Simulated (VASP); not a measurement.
Write the native input for VASP 6.6.1 that does the following.

```
Task                   : relaxation of cell and atoms
Functional             : PBE
Potentials or basis    : VASP PAW PBE potentials, release 64 (Si)
Cutoff                 : 500 eV
k mesh                 : 12 × 12 × 6
Occupations            : gaussian, width 0.02 eV
Spin                   : no spin polarisation
Dipole correction      : no
Further INCAR settings : ALGO = Normal; EDIFF = 1e-07; IBRION = 2; EDIFFG = -0.01; NSW = 100; ISIF = 3
```

The structure of Si lies in POSCAR:

```
Si
1.0
    3.8313174605      0.0000000000      0.0000000000
   -1.9156587303      3.3180182508      0.0000000000
    0.0000000000      0.0000000000      6.3326220002
Si
4
Direct
    0.3333333300      0.6666666700      0.0630095000
    0.6666666700      0.3333333300      0.5630095000
    0.3333333300      0.6666666700      0.4369905000
    0.6666666700      0.3333333300      0.9369905000
```

This isn't the form of Si at room conditions, which is diamond.

One way to write it, as run:

INCAR

```
ALGO = Normal ; EDIFF = 1E-7
EDIFFG = -0.01 ; ENCUT = 500
GGA = PE ; GGA_COMPAT = F
IBRION = 2 ; ISIF = 3
ISMEAR = 0 ; LASPH = T
LCHARG = F ; LREAL = F
LWAVE = F ; NELM = 120
NELMIN = 4 ; NSW = 100
PREC = Accurate ; SIGMA = 0.02
```

KPOINTS

```
k-points
0
Gamma
  12 12 6
```

Potentials or basis: VASP PAW PBE potentials, release 64 (Si).

Launch:

```sh
$ cat potpaw_PBE.64/Si/POTCAR > POTCAR
$ mpirun -np 1 vasp_std > vasp.out
```

It gave:

```json
{
  "Relaxed volume": "20.42 Å³/atom",
  "Relaxed cell": "a = 3.850 Å, b = 3.850 Å, c = 6.365 Å, α = 90.00°, β = 90.00°, γ = 120.00°",
  "Space group after relaxing (to 0.1 Å)": "P6_3/mmc (No. 194)",
  "Energy gained by relaxing": "1.2 meV/atom",
  "Ionic steps": "3",
  "Pressure after relaxing": "0.0 GPa",
  "Largest force after relaxing": "0.005 eV/Å",
  "Band gap on the k mesh": "0.45 eV (least direct gap 1.00 eV)"
}
```

Run time: 2.9 min on 1 thread of Intel Xeon 8259CL, on a shared host, peak memory 0.21 GiB.
